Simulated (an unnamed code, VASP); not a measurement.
# K63Cl64: VASP beside the unnamed code

Aim: how closely do two programs agree when they are given the same cell, functional and k mesh? Of the first pair: The structure shown is the start of the unnamed-code relaxation below; VASP solves that cell, so the two are compared at the walk's first step.

Program: the unnamed code. Level of theory: plane waves, with VASP 6.6.1 beside it; PBE0. Results are calculated unless marked as measured.

### 1. Set-up

The cell holds 127 atoms: 63 K and 64 Cl. Its edges and angles: a = 17.658 Å, b = 17.658 Å, c = 17.658 Å, α = 60.0°, β = 60.0°, γ = 60.0°. It derives from KCl (KCl (Fm-3m)). Nearest the centre at fractional (0.375, 0.375, 0.625): Cl86 at 0.04 Å, K27 at 3.09 Å, K24 at 3.09 Å, K28 at 3.09 Å, K40 at 3.10 Å, K39 at 3.13 Å, Cl85 at 4.38 Å, Cl98 at 4.39 Å. The cell carries charge −1.

### 2. The unnamed code: relaxation, PBE0

The unnamed code runs on its PAW soft_1 files.

The two programs are compared at the cell with which this relaxation starts, whose forces are those of its first step.

Contents of input.yaml:

```yaml
crystal:
  lattice:
    - [0.0, 3.12155801, 3.12155801]
    - [3.12155801, 0.0, 3.12155801]
    - [3.12155801, 3.12155801, 0.0]
  atoms:
    - { symbol: K, position: [0.0, 0.0, 0.0] }
    - { symbol: Cl, position: [0.5, 0.5, 0.5] }
  supercell: [4, 4, 4]
  defects: [{ vacancy: 84 }]
total_charge: -1
basis:
  ecutwfc: 420
  xc_grid: 2
hamiltonian:
  xc: pbe0
  pseudopotentials: { kind: paw, paw: { folder: soft_1 } }
kpoints:
  mp_grid: { grid: [1, 1, 1] }
scf:
  occupations: { method: fixed }
  max_iter: 80
output:
  forces: true
  charged_corrections:
    epsilon: 2.38
    static_epsilon: 5.25
    defect_position: [0.375, 0.375, 0.625]
relax:
  f_tol: 0.03
  max_steps: 45
  random_displacement: { amplitude: 0.04, seed: 5742 }
checkpoint:
  write: "../qm1.hrelax.run"
  compress: false
  write_wavefunctions: true
  write_every: 100000
```

Started as:

```
dft run input.yaml --threads 32 --pin off --max-ram 84787MiB --backend cuda --events-out ev --progress --plain --runs-dir out --max-vram 78GiB
```

Numbers of over 12 decimals in the logs are rounded to 6 here.

Output:

```text
Engine: dft, aarch64-unknown-linux-gnu
Pseudopotentials: kind: paw
Pseudopotential: K, paw, valence charge 9, recommended cutoff 420 eV (normal), soft_1/K.paw
Pseudopotential: Cl, paw, valence charge 7, recommended cutoff 420 eV (normal), soft_1/Cl.paw
Functional definition: PBE0
  parameter a = 0.25
  parameter kappa = 0.804
  parameter beta = 0.066725
  exchange = (1 - a)*pbe_x(kappa = kappa, mu = beta*pi^2/3) + a*exact_x
  correlation = pbe_c(beta = beta)
davidson cushion auto → on  (no smearing: the cushion is to keep the highest requested band from converging to the state above it; pin scf.eigensolver.cushion to override)
[...]
Crystal: 127 atoms, lattice volume = 3893.357 Å³
Basis set: ecut = 420 eV, 76321 PW (Γ), exchange–correlation on 240×240×240 points (8 copies of the dense FFT grid, shifted against one another)
Bands: 635, of which v1, the nominal top of the filled ones, is band 508 counted from 1 (507 counted from 0)
Symmetry: 1 space group operations
k-points: 1
Non-local potential: K, projectors of the file, l = 0: 3, l = 1: 2, l = 2: 2
Non-local potential: Cl, projectors of the file, l = 0: 2, l = 1: 2, l = 2: 1
PAW form: soft (Blöchl's): semilocal exchange-correlation on the pseudo side does not see the compensation charge
PAW frozen core: K, regenerated for the run's functional, and the local potential with it (the file was generated under x = pbe(κ = 0.804, μ = 0.219515), c = pbe(β = 0.066725))
PAW frozen core: Cl, regenerated for the run's functional, and the local potential with it (the file was generated under x = pbe(κ = 0.804, μ = 0.219515), c = pbe(β = 0.066725))
PAW one-centre angular grid: K, 110 points (default); XC on 64 Gauss nodes
PAW one-centre angular grid: Cl, 110 points (default); XC on 64 Gauss nodes
Initial density: superposition of atomic densities (chi_scale 0.1, normalization cell, long waves kept (reshape's long-wave potential 0.29 eV rms))
Initial wavefunctions: pseudopotential atomic-orbital guess
[...]
Functional: x = pbe(κ = 0.804, μ = 0.219515), c = pbe(β = 0.066725), warm-up for x = 0.75 pbe(κ = 0.804, μ = 0.219515) + 0.25 exact, c = pbe(β = 0.066725)
SCF iter   1: F=—  HF=-166261.505064 eV  |Δ(HF+E_count)|=         —  Δρ=4.40e-2  dr2=1.21e2  Hψ=2286
preconditioner: auto → none  [insulator: Δε(μ)=2.763 eV  Ē_g=14.290 eV  n_scr=700 (ndim 8)  ℏωp=17.8 eV  f_vac=0.004]
iter 2 solved again at ethr=9.31e-4 eV; its pass at ethr=1.19e-2 eV (dr2=9.46e0 eV) is discarded
[...]
SCF iter  10: F=-166212.872287 eV  HF=-166212.872287 eV  |Δ(HF+E_count)|=   9.79e-8  Δρ=1.39e-6  dr2=4.95e-8  Hψ=2178
SCF 1 converged in 10 iterations: F = -166212.872287 eV  dr2 = 4.95e-8
  greatest PAW one-centre occupation: 0.988 electrons in one spin orbital (limit 2), on the K atom at site 4 (counted from 0), in its partial waves of l = 0
[...]
Exchange kernel: α = 0.2500, full range, Wigner–Seitz truncation, v(0) = 8579.4926 eV·Å³, q-mesh 1×1×1, nearest image of the exchange supercell L = 17.66 Å, pair-density grid 64×64×64, without the augmentation charges, whose exchange is taken in its separable form (sized by the pseudopotential files, 100×100×100 at the most), smooth part of the exact exchange by density-matrix convolution of real orbitals (pair densi
Frozen-core exchange: fock
iter 1 solved again at ethr=1.37e-5 eV; its pass at ethr=1.00e-1 eV (dr2=1.39e-1 eV) is discarded
SCF iter   1: F=—  HF=-166347.178920 eV  |Δ(HF+E_count)|=         —  Δρ=2.54e-3  dr2=1.72e-1  Hψ=3809
preconditioner: auto → none  [insulator: Δε(μ)=6.447 eV  Ē_g=16.823 eV  n_scr=700 (ndim 8)  ℏωp=17.8 eV  f_vac=0.084]
SCF iter   2: F=—  HF=-166347.128039 eV  |Δ(HF+E_count)|=   5.09e-2  Δρ=1.16e-3  dr2=4.40e-2  Hψ=1491
[...]
SCF iter   6: F=-166347.290828 eV  HF=-166347.290828 eV  |Δ(HF+E_count)|=   1.93e-5  Δρ=9.28e-6  dr2=8.26e-6  Hψ=1727
SCF 2 stopped early in 6 iterations: F = -166347.290828 eV  dr2 = 8.26e-6
  Residual-converged pass: ⟨swp⟩=4.0  Hψ=1783  notcnv=0  max |occ|·‖R‖ = 6.2e-6 eV (tolerance 6.7e-6 eV)  dr2=8.24e-6  dr2_onsite=4.92e-8  max |Δocc| = 0.0e0
[...]
hybrid outer 1: dexx = +1.743e-1 eV, tail = 1.67e-4 eV
[...]
SCF 3 converged in 3 iterations: F = -166347.292636 eV  dr2 = 7.27e-8
[...]
hybrid outer 2: dexx = +3.228e-6 eV, tail = 2.22e-7 eV, Δε = 1.55e-3 eV (about 6.00e-5 eV left of the loop's levels), ΔF = 4.67e-3 eV/Å (tail 5.05e-4)
relax step   1: F+E_penalty+E_count = -166347.29263792 eV  Δ(F+E_penalty+E_count) = +0.000e0 eV  max|allowed force component| = 4.492e-1 eV/Å  Δτ_max = 0.0000 Å  (19 SCF iters, accepted)
[...]
relax step   2: F+E_penalty+E_count = -166347.88781856 eV  Δ(F+E_penalty+E_count) = -5.952e-1 eV  max|allowed force component| = 7.675e-2 eV/Å  Δτ_max = 0.1947 Å  (13 SCF iters, dr2 threshold 1.26e-5 eV, accepted)
[...]
relax step   3: F+E_penalty+E_count = -166347.91564497 eV  Δ(F+E_penalty+E_count) = -2.783e-2 eV  max|allowed force component| = 2.568e-2 eV/Å  Δτ_max = 0.0250 Å  (16 SCF iters, accepted)
hybrid SCF converged: 3 outer / 16 inner (+0 warm-up), last move |dexx| = 2.43e-9 eV, tail = 2.11e-9 eV
Stability not checked: this state was not tested for a lower state beside it, because the functional holds exact exchange (a hybrid, or Hartree-Fock), whose exchange loop this test does not read (fock_operator; see scf.lower_state_search)
Free energy (F): -166347.915645 eV
Frozen-core exchange: fock
Harris-Foulkes:  -166347.915645 eV  (|F-HF|=4.07e-10)
Internal energy: -166347.915645 eV  (E = F + TS)
E sigma→0 (E₀):  -166347.915645 eV
Fermi energy:    -0.220211 eV
--- Per-component energies (eV) ---
  E_band       = -10317.273701
  E_kinetic    = 25936.542985
  E_local      = -52689.999174  (includes V_loc(G=0)·N_el)
  E_nonlocal   = 2791.127142
  E_hartree    = 17892.414617
  E_xc         = -11928.724567
  E_vxc        = -13856.119517  (∫ρ·V_xc dr)
  E_exx        = -2927.671566  (= α·E_x^exact, valence–valence)
  E_paw        = -92230.581404  (= ΣΔE_a)
  E_vpaw       = -2428.317721  (= ΣTr[D̂ρ^β])
  E_aug_tail   = 0.006597  (compensation charges beyond the density's cutoff)
  E_ewald      = -53175.907935
  E_core_change = -15.122341  (= ΣΔE_core)
  E_smearing   = -0.000000  (= −TS)
  E_closure    = 0.000002  (closes the sum)
  E_deformation_potential = -10.054420  (in the stress; not in F)
  Σ components = -166347.915645   (vs F -166347.915645, Δ=0.00e0)
--- Forces (eV/Å), atoms counted from 1 ---
  atom   1  K      0.00350615     0.00737060    -0.01043842
  atom   2  Cl     0.00524905     0.00036875    -0.00277468
  atom   3  K     -0.00440840     0.00510861    -0.00292187
  atom   4  Cl     0.00128078    -0.00487374     0.00895443
  atom   5  K      0.00584559    -0.00035588    -0.00794952
  atom   6  Cl     0.00601390    -0.00428715    -0.00375476
  [... 121 more lines of this table ...]
  max |Σ_I F_I| component: 3.40e-4 eV/Å
--- Charged-cell corrections in eV (Makov–Payne, q = -1.000 e, ε = 5.250) ---
  F (periodic)     = -166347.915645  (uncorrected; the corrections below are reported, never added to it)
  E_corr1          = +0.251784  (monopole, q²α_M/2εL)
  F Makov-Payne    = -166347.663861  (F + E_corr1; no measured alignment; for a localised charge, not one spread in a band: unchecked)
  no potential alignment in this run, which stands beside a crystal: run the host's input off dft write-host-input, and read the two finished runs by dft place-levels (neither reads a slab, a wire or a sheet, whose cell leaves a vacuum)
--- Band table (eV) ---
  k-point 0: bands = ["-29.7609", "-29.7595", "-29.7582", "-29.7572", "-29.7569", "-29.7558", "-29.7553", "-29.7545", "-29.7539", "-29.7534", "-29.7526", "-29.7491", "-29.7247", "-29.7229", "-29.7104"
  guard bands above this table: 58 of the run's 635 bands. The solve was not asked for them (output.publish_guard_bands: true or output.eigenvalues: true publishes all)
--- Relaxed structure (3 steps of the walk, 3 accepted, 0 SCFs on fresh bases) ---
  F+E_penalty+E_count = -166347.91564497 eV   max|allowed force component| = 2.568e-2 eV/Å
  atoms:
    - { symbol: K, position: [0.000111215, 0.000267082, -0.000250791] }
    - { symbol: Cl, position: [0.124908, 0.125057, 0.125086] }
    - { symbol: K, position: [-0.000102177, 0.000207464, 0.250464] }
    - { symbol: Cl, position: [0.125143, 0.124991, 0.375191] }
    - { symbol: K, position: [-3.5699271354279966e-5, 0.000140317, 0.499860] }
    - { symbol: Cl, position: [0.125156, 0.125003, 0.625034] }
  [... 121 more lines of this table ...]
```

It took 39 s on 1 × NVIDIA GB200 (shared by up to 2 runs) with 32 threads of Arm Neoverse V2, shared host; peak memory 4 GiB.

### 3. VASP: single point, PBE0, start cell, pair 1

The same cell, functional and mesh now go to VASP, with its own data sets.

Lines of VASP's logs that name or quote its potential files are left out.

The run reads the wave functions of an earlier VASP run, which isn't shown here.

Contents of INCAR:

```
SYSTEM = K63Cl64
PREC = Accurate
ENCUT = 400
EDIFF = 1E-06
NELM = 100
ISMEAR = 0
SIGMA = 0.01
LREAL = Auto
ALGO = Normal
LHFCALC = .TRUE.
AEXX = 0.25
GGA = PE
LASPH = .TRUE.
NELECT = 1016
NBANDS = 596
PRECFOCK = Fast
LORBIT = 11
LWAVE = .FALSE.
LCHARG = .FALSE.
ISIF = 2
```

Contents of POSCAR:

```
K63Cl64
1.0
    0.0000000000     12.4862320283     12.4862320283
   12.4862320283      0.0000000000     12.4862320283
   12.4862320283     12.4862320283      0.0000000000
K Cl
63 64
Direct
    0.0002803087      0.0008409262      0.9973170449
    0.9975573095      0.0017218966      0.2496750015
[... 2 atom lines left out ...]
    0.0012013232      0.2519575155      0.9980778829
[... 2 atom lines left out ...]
    0.9995595148      0.2526382653      0.7495055337
[... 3 atom lines left out ...]
    0.9995595148      0.4976281064      0.7519081800
[... 2 atom lines left out ...]
    0.0002402646      0.7475433725      0.5002309733
[... 1 atom line left out ...]
    0.2509964570      0.0005606175      0.0012013232
[... 2 atom lines left out ...]
    0.2513168098      0.0006407057      0.7472230196
    0.2485537665      0.2482334136      0.0018019848
[... 1 atom line left out ...]
    0.2503557513      0.2486738988      0.4984690326
    0.2520776478      0.2505559718      0.7476635048
[... 2 atom lines left out ...]
    0.2505559718      0.4987493413      0.5023533109
    0.2504358395      0.4999907086      0.7475433725
[... 2 atom lines left out ...]
    0.2486338547      0.7525488857      0.5001909292
[... 1 atom line left out ...]
    0.5022331786      0.0004004411      0.9995194707
[... 1 atom line left out ...]
    0.5006714584      0.0020422494      0.4976281064
    0.5019528698      0.9978776624      0.7510272097
[... 2 atom lines left out ...]
    0.4992699147      0.2477128403      0.5012721200
    0.4986692531      0.2527183535      0.7492652690
[... 1 atom line left out ...]
    0.4980285474      0.5012320759      0.2488741193
    0.4980685915      0.5024734432      0.7496256660
[... 2 atom lines left out ...]
    0.5005913702      0.7476635048      0.5021130463
[... 3 atom lines left out ...]
    0.7473431519      0.0009210144      0.5014723406
    0.7514276508      0.0006006616      0.7472630637
[... 1 atom line left out ...]
    0.7505066363      0.2472323110      0.2513168098
    0.7493453573      0.2507161482      0.5021130463
    0.7483042105      0.2518373832      0.7485444751
[... 2 atom lines left out ...]
    0.7495856219      0.5008316349      0.4976281064
[... 8 atom lines left out ...]
    0.1268597281      0.1246973464      0.8759247766
[... 2 atom lines left out ...]
    0.1255783167      0.3769752147      0.6225256733
    0.1256183608      0.3724502307      0.8767657028
[... 1 atom line left out ...]
    0.1238564201      0.6276913630      0.3746927007
    0.1254581844      0.6271307455      0.6247280991
    0.1234159350      0.6252486725      0.8738424831
[... 6 atom lines left out ...]
    0.3726504513      0.1271800809      0.6249283196
    0.3754535387      0.1242168171      0.8729615128
[... 1 atom line left out ...]
    0.3740519950      0.3750130535      0.3775758763
    0.3756537592      0.3744524360      0.6271307455
    0.3772955676      0.3736915980      0.8756845120
[... 1 atom line left out ...]
    0.3776159204      0.6237269965      0.3736115098
    0.3722500102      0.6258893782      0.6256491135
[... 6 atom lines left out ...]
    0.6273309660      0.1255783167      0.3740119509
    0.6239672611      0.1269398163      0.6229261143
    0.6260895987      0.1268196840      0.8744431447
[... 1 atom line left out ...]
    0.6249683637      0.3724502307      0.3757338474
    0.6258893782      0.3770553029      0.6242876139
[... 2 atom lines left out ...]
    0.6248081873      0.6229661584      0.3774156999
[... 21 atom lines left out ...]
    0.8759247766      0.8771260998      0.8736823067
```

Contents of KPOINTS:

```
Automatic mesh
0
Gamma
1 1 1
0 0 0
```

Potentials, in the order of the species: K_sv and Cl (PBE family, release 64).

Started as:

```
export OMP_NUM_THREADS=3
mpirun -np 1 vasp_gam
```

Output:

```text
[banner, memory and clock lines left out]
running    1 mpi-ranks, on    1 nodes
[...]
Offloading initialized ...    1 GPUs detected
[...]
LDA part: xc-table for (Slater+PW92), standard interpolation
 found WAVECAR, reading the header
 POSCAR, INCAR and KPOINTS ok, starting setup
[...]
reading WAVECAR
 the WAVECAR file was read successfully
 initial charge from wavefunction
 entering main loop
       N       E                     dE             d eps       ncg     rms          rms(c)
DAV:   1    -0.531069032575E+03   -0.53107E+03   -0.98661E+00  1296   0.555E+00    0.882E+00
DAV:   2    -0.531254955716E+03   -0.18592E+00   -0.84159E-01  1512   0.956E-01    0.602E+00
DAV:   3    -0.531247200006E+03    0.77557E-02   -0.53983E-02  1664   0.314E-01    0.333E+00
DAV:   4    -0.531243360095E+03    0.38399E-02   -0.13285E-02  1472   0.150E-01    0.189E+00
[...]
DAV:  18    -0.531242590121E+03    0.15364E-05   -0.57750E-07   816   0.144E-03    0.281E-03
DAV:  19    -0.531242588992E+03    0.11287E-05   -0.51579E-07   840   0.128E-03    0.240E-03
DAV:  20    -0.531242588147E+03    0.84441E-06   -0.38714E-07   800   0.113E-03
   1 F= -.53124259E+03 E0= -.53124259E+03  d E =-.269015E-66
```

OUTCAR, selected parts (step 3):

```text
  FREE ENERGIE OF THE ION-ELECTRON SYSTEM (eV)
  ---------------------------------------------------
  free  energy   TOTEN  =      -531.2425881475 eV

  energy  without entropy=     -531.2425881475  energy(sigma->0) =     -531.24258815
```

The k-mesh is coarse for unscreened exact exchange, which converges slowly with it.

[end of part 1 of 2]

[Lines on the potential files, build, host, timing and source positions are cut from VASP's logs without a mark.]

[Logs are printed without paths, hosts, clocks, repeated set-up lines and the standing remarks that a program may print on its own settings, such as how far it seeks lower states.]

[Hosts, paths, dates, database ids (printed as entryN), source tags and the programs' standing remarks are cut or masked in the printed files.]

[VASP runs that did not converge can be left out without a line of their own.]
